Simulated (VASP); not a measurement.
# TiAu (Pm-3m) in VASP: single point with r2SCAN

Aim: the single point of TiAu with r2SCAN.

Program: VASP 6.6.1. These are calculated values, not measurements. Logs are shortened: lines on timing, memory, paths and dates and some standing lists are left out, and cuts for length are marked.

## (1) The cell of the first run

Symmetry: Pm-3m, No. 221, cubic system. Conventional cell: a = 3.254 Å, b = 3.254 Å, c = 3.254 Å, α = 90.00°, β = 90.00°, γ = 90.00°. Within 3.7 Å of Ti (site symmetry m-3m) lie 8 Au at 2.82 Å and 6 Ti at 3.25 Å. Au (site symmetry m-3m) has 8 Ti at 2.82 Å and 6 Au at 3.25 Å within 3.7 Å.

## (2) Single point, r2SCAN

POSCAR reads:

```
TiAu
1.0
    3.2540000000      0.0000000000      0.0000000000
    0.0000000000      3.2540000000      0.0000000000
    0.0000000000      0.0000000000      3.2540000000
Ti Au
1 1
Direct
    0.5000000000      0.5000000000      0.5000000000
    0.0000000000      0.0000000000      0.0000000000
```

INCAR.step1 reads:

```
ALGO     = Normal         # electronic algorithm
EDIFF    = 1E-5           # SCF threshold, eV
ENCUT    = 550            # plane-wave cutoff, eV
GGA      = PE             # functional
GGA_COMPAT= F            
ISMEAR   = -1             # smearing method
LASPH    = T              # aspherical terms in the spheres
LCHARG   = F              # write CHGCAR
LREAL    = F              # projectors in reciprocal space
LWAVE    = T              # write WAVECAR
NBANDS   = 18             # bands
NELM     = 120            # most SCF steps
PREC     = Accurate       # precision mode
SIGMA    = 0.05           # smearing width, eV
```

INCAR.step2 reads:

```
ALGO     = Normal         # electronic algorithm
EDIFF    = 1E-6           # SCF threshold, eV
ENCUT    = 550            # plane-wave cutoff, eV
GGA_COMPAT= F            
ISIF     = 2              # what is computed and relaxed
ISMEAR   = -1             # smearing method
ISTART   = 1            
LASPH    = T              # aspherical terms in the spheres
LCHARG   = T              # write CHGCAR
LELF     = T              # ELF
LMIXTAU  = T            
LREAL    = F              # projectors in reciprocal space
LVHAR    = T            
LWAVE    = F              # write WAVECAR
METAGGA  = R2SCAN         # meta-GGA
NBANDS   = 18             # bands
NELM     = 120            # most SCF steps
PREC     = Accurate       # precision mode
SIGMA    = 0.05           # smearing width, eV
```

KPOINTS reads:

```
k-points
0
Gamma
  11 11 11
```

Potentials or basis: VASP PAW PBE potentials, release 64 (Ti_sv, Au).

On the command line:

```sh
cat potpaw_PBE.64/Ti_sv/POTCAR potpaw_PBE.64/Au/POTCAR > POTCAR
cp INCAR.step1 INCAR
mpirun -np 1 vasp_std > vasp.out
cp INCAR.step2 INCAR
mpirun -np 1 vasp_std > vasp.out
```

OUTCAR:

```text
EDIFF = 1E-6
   ENCUT = 550
   ISIF = 2
   ISMEAR = -1
   ISTART = 1
   LASPH = T
   LREAL = F
   METAGGA = R2SCAN
   NELM = 120
   PREC = Accurate

 ion  position               nearest neighbor table
   1  0.500  0.500  0.500-   2 2.82   2 2.82   2 2.82   2 2.82   2 2.82   2 2.82   2 2.82   2 2.82

   2  0.000  0.000  0.000-   1 2.82   1 2.82   1 2.82   1 2.82   1 2.82   1 2.82   1 2.82   1 2.82

  LATTYP: Found a simple cubic cell.
 ALAT       =     3.2540000000

  Lattice vectors:

 A1 = (   3.2540000000,   0.0000000000,   0.0000000000)
 A2 = (   0.0000000000,   3.2540000000,   0.0000000000)
 A3 = (   0.0000000000,   0.0000000000,   3.2540000000)

Analysis of symmetry for initial positions (statically):
=====================================================================
 Subroutine PRICEL returns:
 Original cell was already a primitive cell.

 Routine SETGRP: Setting up the symmetry group for a
 simple cubic supercell.

 Subroutine GETGRP returns: Found 48 space group operations
 (whereof 48 operations were pure point group operations)
 out of a pool of 48 trial point group operations.

The static configuration has the point symmetry O_h .

Analysis of symmetry for dynamics (positions and initial velocities):
=====================================================================
 Subroutine PRICEL returns:
 Original cell was already a primitive cell.

 Routine SETGRP: Setting up the symmetry group for a
 simple cubic supercell.

 Subroutine GETGRP returns: Found 48 space group operations
 (whereof 48 operations were pure point group operations)
 out of a pool of 48 trial point group operations.

The dynamic configuration has the point symmetry O_h .

 Subroutine INISYM returns: Found 48 space group operations
 (whereof 48 operations are pure point group operations),
 and found     1 'primitive' translations

----------------------------------------------------------------------------------------

                                     Primitive cell

  volume of cell :      34.4550

  direct lattice vectors                    reciprocal lattice vectors
     3.254000000  0.000000000  0.000000000     0.307314075  0.000000000  0.000000000
     0.000000000  3.254000000  0.000000000     0.000000000  0.307314075  0.000000000
     0.000000000  0.000000000  3.254000000     0.000000000  0.000000000  0.307314075

  length of vectors
     3.254000000  3.254000000  3.254000000     0.307314075  0.307314075  0.307314075

  position of ions in fractional coordinates (direct lattice)
     0.500000000  0.500000000  0.500000000
     0.000000000  0.000000000  0.000000000

  ion indices of the primitive-cell ions
   primitive index   ion index
                 1           1
                 2           2

----------------------------------------------------------------------------------------

 KPOINTS: k-points

Automatic generation of k-mesh.
 Grid dimensions read from file:
 generate k-points for:   11   11   11

 Generating k-lattice:

  Cartesian coordinates                     Fractional coordinates (reciprocal lattice)
     0.027937643  0.000000000  0.000000000     0.090909091  0.000000000  0.000000000
     0.000000000  0.027937643  0.000000000     0.000000000  0.090909091  0.000000000
     0.000000000  0.000000000  0.027937643     0.000000000  0.000000000  0.090909091

  Length of vectors
     0.027937643  0.027937643  0.027937643

  Shift w.r.t. Gamma in fractional coordinates (k-lattice)
     0.000000000  0.000000000  0.000000000

 Subroutine IBZKPT returns following result:
 ===========================================

 Found     56 irreducible k-points:

 Following reciprocal coordinates:
            Coordinates               Weight
  0.000000  0.000000  0.000000      1.000000
  0.090909  0.000000  0.000000      6.000000
  0.181818  0.000000  0.000000      6.000000
  0.272727  0.000000  0.000000      6.000000
  0.363636  0.000000  0.000000      6.000000
  0.454545  0.000000  0.000000      6.000000
[... 16 lines left out ...]
  0.181818  0.090909  0.090909     24.000000
  0.272727  0.090909  0.090909     24.000000
 [... further k-points ...]
   k-points           NKPTS =     56   k-points in BZ     NKDIM =     56   number of bands    NBANDS=     18
   number of dos      NEDOS =    301   number of ions     NIONS =      2
   total plane-waves  NPLWV =  21952
   dimension x,y,z NGX =    28 NGY =   28 NGZ =   28
   dimension x,y,z NGXF=    56 NGYF=   56 NGZF=   56
   ions per type =               1   1
   NGX,Y,Z   is equivalent  to a cutoff of  14.31, 14.31, 14.31 a.u.
   NGXF,Y,Z  is equivalent  to a cutoff of  28.61, 28.61, 28.61 a.u.
 SYSTEM =  unknown system
   PREC   = accura    normal or accurate (medium, high low for compatibility)
   ISTART =      1    job   : 0-new  1-cont  2-samecut
   ICHARG =      0    charge: 1-file 2-atom 10-const
   ISPIN  =      1    spin polarized calculation?
   LNONCOLLINEAR =      F non collinear calculations
   LSORBIT =      F    spin-orbit coupling
   LASPH  =      T    aspherical Exc in radial PAW
   ENCUT  =  550.0 eV  40.42 Ry    6.36 a.u.   6.22  6.22  6.22*2*pi/ulx,y,z
   NELM   =    120;   NELMIN=  2; NELMDL=  0     # of ELM steps
   EDIFF  = 0.1E-05   stopping-criterion for ELM
   LREAL  =      F    real-space projection
   EDIFFG = 0.1E-04   stopping-criterion for IOM
   NSW    =      0    number of steps for IOM
   IBRION =     -1    ionic relax: 0-MD 1-quasi-New 2-CG
   NFREE  =      0    steps in history (QN), initial steepest desc. (CG)
   ISIF   =      2    stress and relaxation
   ISYM   =      2    0-nonsym 1-usesym 2-fastsym
   POTIM  = 0.5000    time-step for ionic-motion
   TEBEG  =    0.0;   TEEND  =   0.0 temperature during run
   PSTRESS=    0.0 pullay stress
   NELECT =      23.0000    total number of electrons
   NUPDOWN=      -1.0000    fix difference up-down
   EMIN   =  10.00;   EMAX   =-10.00  energy-range for DOS
   EFERMI =   0.00;   METHOD = LEGACY
   ISMEAR =    -1;   SIGMA  =   0.05  broadening in eV -4-tet -1-fermi 0-gaus
   EFERMI_NEDOS =   21; number of points for ismear=-14 and -15
   IALGO  =     38    algorithm
   IMIX   =      4    mixing-type and parameters
     AMIX     =   0.40;   BMIX     =  1.00
     AMIX_MAG =   1.60;   BMIX_MAG =  1.00
  volume/ion in A,a.u.               =      17.23       116.26
  Fermi-wavevector in a.u.,A,eV,Ry     =   1.430759  2.703743 27.852106  2.047072
  Thomas-Fermi vector in A             =   2.550570
   LORBIT       =      0    0 simple, 1 ext, 2 COOP (PROOUT), +10 PAW based schemes
   METAGGA = R2SCAN    functional components
   LHFCALC =     F    Hartree Fock is set to
   AEXX    =    0.0000 exact exchange contribution
   IVDW    =     0    specifies the selected vdW correction
   LEPSILON=     F    determine dielectric tensor
   LRPA    =     F    only Hartree local field effects (RPA)
 non-spin polarized calculation
  energy-cutoff  :      550.00
  volume of cell :       34.46
 maximum number of plane-waves:      1021
 NGX is ok and might be reduce to    28
   NGX = 13   NGY = 13   NGZ = 13

 number of electron      22.9999996 magnetization

 Free energy of the ion-electron system (eV)
  ---------------------------------------------------
  ext. energy  EPLUGINS =         0.00000000
  ---------------------------------------------------
  free energy    TOTEN  =       -64.20898232 eV

  energy without entropy =      -64.17872885  energy(sigma->0) =      -64.19385559

 E-fermi :   9.3275     XC(G=0): -13.1121

 val. band max:        9.3239003385   @ k =   0.3636   0.2727   0.1818
 cond. band min:       9.3299335301   @ k =   0.3636   0.3636   0.0000
 fundamental gap:      0.0060331916
 Fermi energy:         9.3274822352

 k-point     1 :       0.0000    0.0000    0.0000
  band No.  band energies     occupation
      1     -50.6504      2.00000
      2     -25.7793      2.00000
      3     -25.7793      2.00000
      4     -25.7793      2.00000
      5       0.1704      2.00000
      6       2.7208      2.00000
[... 10 lines left out ...]
     17      16.2912      0.00000
     18      16.2912      0.00000

 k-point     2 :       0.0909    0.0000    0.0000
  band No.  band energies     occupation
      1     -50.6495      2.00000
      2     -25.7899      2.00000
      3     -25.7787      2.00000
      4     -25.7787      2.00000
      5       0.3204      2.00000
      6       2.7640      2.00000
[... 10 lines left out ...]
     17      16.7001      0.00000
     18      16.7001      0.00000

 k-point     3 :       0.1818    0.0000    0.0000
  band No.  band energies     occupation
      1     -50.6472      2.00000
      2     -25.8183      2.00000
      3     -25.7771      2.00000
      4     -25.7771      2.00000
      5       0.7483      2.00000
      6       2.8846      2.00000
[... 10 lines left out ...]
     17      17.7513      0.00000
     18      17.7513      0.00000

 k-point     4 :       0.2727    0.0000    0.0000
  band No.  band energies     occupation
      1     -50.6440      2.00000
      2     -25.8553      2.00000
      3     -25.7750      2.00000
      4     -25.7750      2.00000
      5       1.3714      2.00000
      6       3.0543      2.00000
[... 10 lines left out ...]
     17      19.1773      0.00000
     18      19.1773      0.00000

 k-point     5 :       0.3636    0.0000    0.0000
  band No.  band energies     occupation
      1     -50.6411      2.00000
      2     -25.8891      2.00000
      3     -25.7730      2.00000
      4     -25.7730      2.00000
      5       2.0007      2.00000
      6       3.2248      2.00000
[... 10 lines left out ...]
     17      20.7862      0.00000
     18      20.7862      0.00000

 k-point     6 :       0.4545    0.0000    0.0000
  band No.  band energies     occupation
      1     -50.6394      2.00000
      2     -25.9091      2.00000
      3     -25.7719      2.00000
      4     -25.7719      2.00000
      5       2.3788      2.00000
      6       3.3341      2.00000
[... 307 lines left out ...]
 k-point    21 :       0.4545    0.4545    0.0000
  band No.  band energies     occupation
      1     -50.6299      2.00000
      2     -25.8874      2.00000
      3     -25.8869      2.00000
      4     -25.7591      2.00000
      5       2.5991      2.00000
      6       2.6675      2.00000
[... 10 lines left out ...]
     17      14.5843      0.00000
     18      17.3153      0.00000

 k-point    22 :       0.0909    0.0909    0.0909
  band No.  band energies     occupation
      1     -50.6478      2.00000
      2     -25.7904      2.00000
      3     -25.7875      2.00000
      4     -25.7875      2.00000
      5       0.6142      2.00000
      6       2.9120      2.00000
[... 10 lines left out ...]
     17      16.2545      0.00000
     18      16.2545      0.00000

 k-point    23 :       0.1818    0.0909    0.0909
  band No.  band energies     occupation
      1     -50.6454      2.00000
      2     -25.8166      2.00000
      3     -25.7870      2.00000
      4     -25.7859      2.00000
      5       1.0284      2.00000
      6       3.0208      2.00000
[... 10 lines left out ...]
     17      16.9940      0.00000
     18      17.2403      0.00000

 k-point    24 :       0.2727    0.0909    0.0909
  band No.  band energies     occupation
      1     -50.6424      2.00000
      2     -25.8528      2.00000
      3     -25.7842      2.00000
      4     -25.7837      2.00000
      5       1.6226      2.00000
      6       3.1739      2.00000
[... 10 lines left out ...]
     17      18.0294      0.00000
     18      18.5379      0.00000

 [... further k-points ...]

------------------------ aborting loop because EDIFF is reached ----------------------------------------

  FORCE on cell =-STRESS in cart. coord.  units (eV):
  Direction    XX          YY          ZZ          XY          YZ          ZX
  --------------------------------------------------------------------------------------
  -------------------------------------------------------------------------------------
  Total       -0.2898312     -0.2898312     -0.2898312     -0.0000000     -0.0000000     -0.0000000
  in kB      -13.4773069    -13.4773069    -13.4773069     -0.0000000     -0.0000000     -0.0000000
  external PRESSURE =     -13.4773069 kB  Pullay stress =       0.0000000 kB

 VOLUME and BASIS-vectors are now :
 -----------------------------------------------------------------------------
  energy-cutoff  :      550.00
  volume of cell :       34.46
      direct lattice vectors                 reciprocal lattice vectors
     3.254000000  0.000000000  0.000000000     0.307314075  0.000000000  0.000000000
     0.000000000  3.254000000  0.000000000     0.000000000  0.307314075  0.000000000
     0.000000000  0.000000000  3.254000000     0.000000000  0.000000000  0.307314075

 POSITION                                       TOTAL-FORCE (eV/Angst)
 -----------------------------------------------------------------------------------
      1.62700      1.62700      1.62700         0.000000      0.000000      0.000000
      0.00000      0.00000      0.00000         0.000000      0.000000      0.000000
 -----------------------------------------------------------------------------------
    total drift:                                0.000000      0.000000      0.000000

  FREE ENERGIE OF THE ION-ELECTRON SYSTEM (eV)
  ---------------------------------------------------
  free  energy   TOTEN  =       -64.2089823161 eV

  energy  without entropy=      -64.1787288544  energy(sigma->0) =      -64.19385559
```

Wall time 3.7 min (1 thread of Intel Xeon 8481C, shared host); peak memory 0.19 GiB.

What came out:

| Item | Value |
| --- | --- |
| Free energy | -64.2090 eV |
| Pressure | -1.3 GPa |
| Band gap on the k mesh | zero (an odd number of electrons rules out a gap without spin polarisation) |

Caveat: the PAW data sets were made with another functional, which shifts forces and pressure a little; spin-orbit coupling is left out, which moves the levels of the heavy elements.
